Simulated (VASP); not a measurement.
# YB6 (Pm-3m) in VASP: a series of runs, part 2 of 2

VASP 6.6.1. Earlier steps stand in the parts before.

## (3) Relaxation of cell and atoms, PBE

This run uses another cell than the first one, of 9.94 Å³/atom, 1.009 times its volume.

File INCAR:

```
SYSTEM = YB6
  ALGO = Fast
  EDIFF = 1E-6
  EDIFFG = -0.04
  ENCUT = 600
  GGA = PE
  IBRION = 2
  ISIF = 3
  ISMEAR = 0
  LASPH = .True.
  LCHARG = .False.
  LREAL = .False.
  LWAVE = .False.
  NELM = 100
  NSW = 60
  PREC = Accurate
  SIGMA = 0.1
```

File KPOINTS:

```
k-points
0
Gamma
  4 4 4
  0 0 0
```

File POSCAR:

```
YB6
1.0
    4.1130000000      0.0000000000      0.0000000000
    0.0000000000      4.1130000000      0.0000000000
    0.0000000000      0.0000000000      4.1130000000
Y B
1 6
Direct
    0.0000000000      0.0000000000      0.0000000000
    0.2070000000      0.5000000000      0.5000000000
    0.5000000000      0.2070000000      0.5000000000
    0.7930000000      0.5000000000      0.5000000000
    0.5000000000      0.7930000000      0.5000000000
    0.5000000000      0.5000000000      0.2070000000
    0.5000000000      0.5000000000      0.7930000000
```

Potentials or basis: VASP PAW PBE potentials, release 64 (Y_sv, B).

On the command line:

```sh
$ cat potpaw_PBE.64/Y_sv/POTCAR potpaw_PBE.64/B/POTCAR > POTCAR
$ mpirun -np 1 vasp_std > vasp.out
```

OUTCAR:

```text
SYSTEM = YB6
   EDIFF = 1E-6
   EDIFFG = -0.04
   ENCUT = 600
   GGA = PE
   IBRION = 2
   ISIF = 3
   ISMEAR = 0
   LASPH = .True.
   LREAL = .False.
   NELM = 100
   NSW = 60
   PREC = Accurate

 ion  position               nearest neighbor table
   1  0.000  0.000  0.000-   2 3.03   3 3.03   4 3.03   5 3.03   6 3.03   7 3.03   2 3.03   3 3.03
                             4 3.03   5 3.03   2 3.03   4 3.03   6 3.03   7 3.03   2 3.03   4 3.03
   2  0.207  0.500  0.500-   4 1.70   3 1.70   5 1.70   6 1.70   7 1.70   1 3.03   1 3.03   1 3.03
                             1 3.03
   3  0.500  0.207  0.500-   5 1.70   4 1.70   2 1.70   6 1.70   7 1.70   1 3.03   1 3.03   1 3.03
                             1 3.03
   4  0.793  0.500  0.500-   2 1.70   3 1.70   5 1.70   6 1.70   7 1.70   1 3.03   1 3.03   1 3.03
                             1 3.03
   5  0.500  0.793  0.500-   3 1.70   2 1.70   4 1.70   6 1.70   7 1.70   1 3.03   1 3.03   1 3.03
                             1 3.03
   6  0.500  0.500  0.207-   7 1.70   3 1.70   4 1.70   5 1.70   2 1.70   1 3.03   1 3.03   1 3.03
                             1 3.03
   7  0.500  0.500  0.793-   6 1.70   3 1.70   4 1.70   5 1.70   2 1.70   1 3.03   1 3.03   1 3.03
                             1 3.03

  LATTYP: Found a simple cubic cell.
 ALAT       =     4.1130000000

  Lattice vectors:

 A1 = (   4.1130000000,   0.0000000000,   0.0000000000)
 A2 = (   0.0000000000,   4.1130000000,   0.0000000000)
 A3 = (   0.0000000000,   0.0000000000,   4.1130000000)

Analysis of symmetry for initial positions (statically):
[... 168 lines left out ...]
  ext. energy  EPLUGINS =         0.00000000
  ---------------------------------------------------
  free energy    TOTEN  =       -49.25208950 eV

  energy without entropy =      -49.24791305  energy(sigma->0) =      -49.25000127

------------------------ aborting loop because EDIFF is reached ----------------------------------------

  FORCE on cell =-STRESS in cart. coord.  units (eV):
  Direction    XX          YY          ZZ          XY          YZ          ZX
  --------------------------------------------------------------------------------------
  -------------------------------------------------------------------------------------
  Total        0.4641218      0.4641218      0.4641218      0.0000000      0.0000000     -0.0000000
  in kB       10.6872601     10.6872601     10.6872601      0.0000000      0.0000000     -0.0000000
  external PRESSURE =      10.6872601 kB  Pullay stress =       0.0000000 kB
[... 151 lines left out ...]
--------------------------------------- Ionic step        5  -------------------------------------------

 number of electron      29.0000000 magnetization

 Free energy of the ion-electron system (eV)
  ---------------------------------------------------
  ext. energy  EPLUGINS =         0.00000000
  ---------------------------------------------------
  free energy    TOTEN  =       -49.45484702 eV

  energy without entropy =      -49.44118302  energy(sigma->0) =      -49.44801502

 E-fermi :   6.5613     XC(G=0): -11.1642

 val. band max:        6.5067742122   @ k =   0.2500   0.2500   0.0000
 cond. band min:       6.6387567833   @ k =   0.2500   0.2500   0.0000
 fundamental gap:      0.1319825711
 Fermi energy:         6.5613435605

 k-point     1 :       0.0000    0.0000    0.0000
  band No.  band energies     occupation
      1     -37.6899      2.00000
      2     -17.6119      2.00000
      3     -17.6119      2.00000
      4     -17.6119      2.00000
      5      -9.5081      2.00000
      6      -2.0247      2.00000
[... 233 lines left out ...]
  FREE ENERGIE OF THE ION-ELECTRON SYSTEM (eV)
  ---------------------------------------------------
  free  energy   TOTEN  =       -49.4548470239 eV

  energy  without entropy=      -49.4411830203  energy(sigma->0) =      -49.44801502

 reached required accuracy - stopping structural energy minimisation
```

OSZICAR:

```text
N       E                     dE             d eps       ncg     rms          rms(c)
DAV:   1     0.108327073270E+03    0.10833E+03   -0.15456E+04   360   0.167E+03
DAV:   2    -0.523777054809E+02   -0.16070E+03   -0.15688E+03   466   0.315E+02
DAV:   3    -0.585221506028E+02   -0.61444E+01   -0.61221E+01   598   0.529E+01
[... 71 lines left out ...]
RMM:  10    -0.494548660945E+02   -0.15346E-04   -0.73469E-05   376   0.338E-02    0.520E-02
RMM:  11    -0.494548509388E+02    0.15156E-04   -0.61188E-05   410   0.297E-02    0.489E-02
RMM:  12    -0.494548460551E+02    0.48836E-05   -0.62871E-05   418   0.288E-02    0.335E-02
RMM:  13    -0.494548465733E+02   -0.51815E-06   -0.14331E-05   315   0.147E-02    0.257E-02
RMM:  14    -0.494548470239E+02   -0.45060E-06   -0.48285E-06   245   0.702E-03
   5 F= -.49454847E+02 E0= -.49448015E+02  d E =-.475870E-02
```

CONTCAR:

```text
YB6
   1.00000000000000
     4.0958488788612240   -0.0000000000000000    0.0000000000000000
     0.0000000000000000    4.0958488788612240    0.0000000000000000
    -0.0000000000000000   -0.0000000000000000    4.0958488788612240
  Y               B
     1     6
Direct
     1.0000000000000000    0.0000000000000000    0.0000000000000000
     0.1990776867398687    0.5000000000000000    0.5000000000000000
     0.5000000000000000    0.1990776867398687    0.5000000000000000
     0.8009223132601313    0.5000000000000000    0.5000000000000000
     0.5000000000000000    0.8009223132601313    0.5000000000000000
     0.5000000000000000    0.5000000000000000    0.1990776867398687
     0.5000000000000000    0.5000000000000000    0.8009223132601313

  0.00000000E+00  0.00000000E+00  0.00000000E+00
  0.00000000E+00  0.00000000E+00  0.00000000E+00
  0.00000000E+00  0.00000000E+00  0.00000000E+00
  0.00000000E+00  0.00000000E+00  0.00000000E+00
  0.00000000E+00  0.00000000E+00  0.00000000E+00
  0.00000000E+00  0.00000000E+00  0.00000000E+00
  0.00000000E+00  0.00000000E+00  0.00000000E+00
```

Run time: 97 s. Hardware: 1 thread of Intel Xeon Platinum 8488C (Sapphire Rapids), shared host; peak memory 0.23 GiB.

Results:

```yaml
Free_energy: -49.4548 eV
Relaxed_volume: 9.82 Å³/atom
Relaxed_cell: a = 4.096 Å, b = 4.096 Å, c = 4.096 Å, α = 90.00°, β = 90.00°, γ = 90.00°
Space_group_after_relaxing_to_0.05_Å: Pm-3m (No. 221)
Energy_gained_by_relaxing: 29.0 meV/atom
Ionic_steps: 5
Pressure_after_relaxing: 0.6 GPa
Largest_force_after_relaxing: 0.038 eV/Å
Band_gap_on_the_k_mesh: none (metal or under the smearing width)
```

Forces in eV/Å, atoms in the order of the input:
```
Y    0.000  0.000  0.000
B    0.038  0.000  0.000
B    0.000  0.038  0.000
B   -0.038  0.000  0.000
B    0.000 -0.038  0.000
B    0.000  0.000  0.038
B    0.000  0.000 -0.038
```

The path:
| step | energy change (eV) | largest force (eV/Å) | pressure (GPa) | volume (Å³) |
| --- | --- | --- | --- | --- |
| 1 | 0.0000 | 2.1416 | 1.07 | 69.58 |
| 2 | 0.8906 | 5.2238 | -2.14 | 70.25 |
| 3 | -0.1977 | 0.0726 | -2.08 | 69.79 |
| 4 | -0.1980 | 0.0108 | -2.00 | 69.78 |
| 5 | -0.2028 | 0.0382 | 0.57 | 68.71 |

Final structure:
```
Y B
1.0
     4.09585    0.00000    0.00000
     0.00000    4.09585    0.00000
     0.00000    0.00000    4.09585
Y B
1 6
Direct
  0.00000 0.00000 0.00000
  0.19908 0.50000 0.50000
  0.50000 0.19908 0.50000
  0.80092 0.50000 0.50000
  0.50000 0.80092 0.50000
  0.50000 0.50000 0.19908
  0.50000 0.50000 0.80092
```

Levels at points of the mesh, in eV from the Fermi level:
| k point | band 12 | band 13 | band 14 | band 15 | band 16 | band 17 |
| --- | --- | --- | --- | --- | --- | --- |
| (0.00, 0.00, 0.00) | -2.01 | -2.01 | -2.01 | 0.96 | 1.08 | 1.08 |
| (0.50, 0.00, 0.00) | -3.92 | -3.40 | -2.61 | -1.36 | 1.16 | 1.16 |
| (0.50, 0.50, 0.00) | -4.61 | -3.03 | -3.03 | 1.52 | 1.52 | 1.82 |
| (0.50, 0.50, 0.50) | -2.58 | -2.58 | -2.58 | 2.64 | 2.76 | 3.07 |

Caveat: the k mesh is coarse (spacing up to 0.38 Å⁻¹), so the values aren't converged.

## (4) Single point, PBE

This run uses another cell than the first one, of 9.94 Å³/atom, 1.009 times its volume.

File INCAR:

```
PREC = Accurate
ENCUT = 520
EDIFF = 1E-7
ISMEAR = 0
SIGMA = 0.1
LREAL = F
LASPH = T
NELM = 100
ALGO = Fast
ISIF = 2
LWAVE = F
LCHARG = T
GGA = PE
LELF = T
LVHAR = T
NBANDS = 24
```

File KPOINTS:

```
Automatic mesh
0
Gamma
  4 4 4
```

POSCAR is that of step 3.

Potentials or basis: VASP PAW PBE potentials, release 64 (Y_sv, B).

On the command line:

```sh
$ cat potpaw_PBE.64/Y_sv/POTCAR potpaw_PBE.64/B/POTCAR > POTCAR
$ mpirun -np 1 vasp_std > vasp.out
```

OUTCAR:

```text
PREC = Accurate
   ENCUT = 520
   EDIFF = 1E-7
   ISMEAR = 0
   LREAL = F
   LASPH = T
   NELM = 100
   ISIF = 2
   GGA = PE

 ion  position               nearest neighbor table
   1  0.000  0.000  0.000-   2 3.03   3 3.03   4 3.03   5 3.03   6 3.03   7 3.03   2 3.03   3 3.03
                             4 3.03   5 3.03   2 3.03   4 3.03   6 3.03   7 3.03   2 3.03   4 3.03
   2  0.207  0.500  0.500-   4 1.70   3 1.70   5 1.70   6 1.70   7 1.70   1 3.03   1 3.03   1 3.03
                             1 3.03
   3  0.500  0.207  0.500-   5 1.70   4 1.70   2 1.70   6 1.70   7 1.70   1 3.03   1 3.03   1 3.03
                             1 3.03
   4  0.793  0.500  0.500-   2 1.70   3 1.70   5 1.70   6 1.70   7 1.70   1 3.03   1 3.03   1 3.03
                             1 3.03
   5  0.500  0.793  0.500-   3 1.70   2 1.70   4 1.70   6 1.70   7 1.70   1 3.03   1 3.03   1 3.03
                             1 3.03
   6  0.500  0.500  0.207-   7 1.70   3 1.70   4 1.70   5 1.70   2 1.70   1 3.03   1 3.03   1 3.03
                             1 3.03
   7  0.500  0.500  0.793-   6 1.70   3 1.70   4 1.70   5 1.70   2 1.70   1 3.03   1 3.03   1 3.03
                             1 3.03

  LATTYP: Found a simple cubic cell.
 ALAT       =     4.1130000000

  Lattice vectors:

 A1 = (   4.1130000000,   0.0000000000,   0.0000000000)
 A2 = (   0.0000000000,   4.1130000000,   0.0000000000)
 A3 = (   0.0000000000,   0.0000000000,   4.1130000000)

Analysis of symmetry for initial positions (statically):
=====================================================================
 Subroutine PRICEL returns:
 Original cell was already a primitive cell.

 Routine SETGRP: Setting up the symmetry group for a
 simple cubic supercell.

 Subroutine GETGRP returns: Found 48 space group operations
 (whereof 48 operations were pure point group operations)
 out of a pool of 48 trial point group operations.

The static configuration has the point symmetry O_h .

Analysis of symmetry for dynamics (positions and initial velocities):
=====================================================================
 Subroutine PRICEL returns:
 Original cell was already a primitive cell.
[... 131 lines left out ...]
   IVDW    =     0    specifies the selected vdW correction
   LEPSILON=     F    determine dielectric tensor
   LRPA    =     F    only Hartree local field effects (RPA)
 non-spin polarized calculation
 RMM-DIIS sequential band-by-band and
 Gauss-broadening in eV      SIGMA  =   0.10
  energy-cutoff  :      520.00
  volume of cell :       69.58
 maximum number of plane-waves:      1888
 NGX is ok and might be reduce to    32
   NGX = 15   NGY = 15   NGZ = 15

 number of electron      28.9999999 magnetization

 Free energy of the ion-electron system (eV)
  ---------------------------------------------------
  ext. energy  EPLUGINS =         0.00000000
  ---------------------------------------------------
  free energy    TOTEN  =       -49.24626014 eV

  energy without entropy =      -49.24208352  energy(sigma->0) =      -49.24417183

 E-fermi :   6.4867     XC(G=0): -11.0857

 val. band max:        6.3893146599   @ k =   0.2500   0.2500   0.0000
 cond. band min:       6.7079448404   @ k =   0.2500   0.2500   0.0000
 fundamental gap:      0.3186301805
 Fermi energy:         6.4867039602

 k-point     1 :       0.0000    0.0000    0.0000
  band No.  band energies     occupation
      1     -37.8645      2.00000
      2     -17.7797      2.00000
      3     -17.7797      2.00000
      4     -17.7797      2.00000
      5      -9.9681      2.00000
      6      -2.2186      2.00000
[... 259 lines left out ...]
     23      13.6992      0.00000
     24      13.7010      0.00000

------------------------ aborting loop because EDIFF is reached ----------------------------------------

  FORCE on cell =-STRESS in cart. coord.  units (eV):
  Direction    XX          YY          ZZ          XY          YZ          ZX
  --------------------------------------------------------------------------------------
  -------------------------------------------------------------------------------------
  Total        0.4760652      0.4760652      0.4760652      0.0000000      0.0000000     -0.0000000
  in kB       10.9622810     10.9622810     10.9622810      0.0000000      0.0000000     -0.0000000
  external PRESSURE =      10.9622810 kB  Pullay stress =       0.0000000 kB

 VOLUME and BASIS-vectors are now :
 -----------------------------------------------------------------------------
  energy-cutoff  :      520.00
  volume of cell :       69.58
      direct lattice vectors                 reciprocal lattice vectors
     4.113000000  0.000000000  0.000000000     0.243131534  0.000000000  0.000000000
     0.000000000  4.113000000  0.000000000     0.000000000  0.243131534  0.000000000
     0.000000000  0.000000000  4.113000000     0.000000000  0.000000000  0.243131534

 POSITION                                       TOTAL-FORCE (eV/Angst)
 -----------------------------------------------------------------------------------
      0.00000      0.00000      0.00000        -0.000000      0.000000      0.000000
      0.85139      2.05650      2.05650        -2.143889     -0.000000      0.000000
      2.05650      0.85139      2.05650         0.000000     -2.143889     -0.000000
      3.26161      2.05650      2.05650         2.143889      0.000000     -0.000000
      2.05650      3.26161      2.05650        -0.000000      2.143889      0.000000
      2.05650      2.05650      0.85139         0.000000      0.000000     -2.143889
      2.05650      2.05650      3.26161        -0.000000     -0.000000      2.143889
 -----------------------------------------------------------------------------------
    total drift:                                0.000000     -0.000000     -0.000000

  FREE ENERGIE OF THE ION-ELECTRON SYSTEM (eV)
  ---------------------------------------------------
  free  energy   TOTEN  =       -49.2462601406 eV

  energy  without entropy=      -49.2420835168  energy(sigma->0) =      -49.24417183
```

Wall time 29 s (1 thread of Intel Xeon Platinum 8488C (Sapphire Rapids), shared host); peak memory 0.18 GiB.

What came out:

```
Free energy            : -49.2463 eV
Pressure               : 1.1 GPa
Largest force          : 2.144 eV/Å
Band gap on the k mesh : none (metal or under the smearing width)
```

Forces on the atoms (eV/Å):
```
Y    0.000  0.000  0.000
B   -2.144  0.000  0.000
B    0.000 -2.144  0.000
B    2.144  0.000  0.000
B    0.000  2.144  0.000
B    0.000  0.000 -2.144
B    0.000  0.000  2.144
```

Caveat: the k mesh is coarse (spacing up to 0.38 Å⁻¹), so the values aren't converged; forces of over 1 eV/Å show positions far from the minimum, so gaps and moduli don't describe the material at rest.

## (5) The runs side by side

```csv
task,cell,cutoff (eV),gap on the mesh (eV),pressure (GPa),largest force (eV/Å)
single point,"Pm-3m, 9.86 Å³/atom",520,none,-0.1,0.02
relaxation of cell and atoms,relaxed,600,none,0.6,0.04
single point,"Pm-3m, 9.94 Å³/atom",520,none,1.1,2.14
```

Alike in all rows: level PBE; potentials or basis VASP PAW PBE potentials, release 64 (Y_sv, B); no spin polarisation; k mesh 4 × 4 × 4; smearing gaussian 0.1 eV; the mesh is coarse, so values aren't converged.

Caveats: all runs use coarse meshes; forces of over 1 eV/Å show positions far from the minimum, so gaps and moduli don't describe the material at rest (some runs).

Total energies depend on the potentials used, so only differences within one code and one set of settings carry meaning.
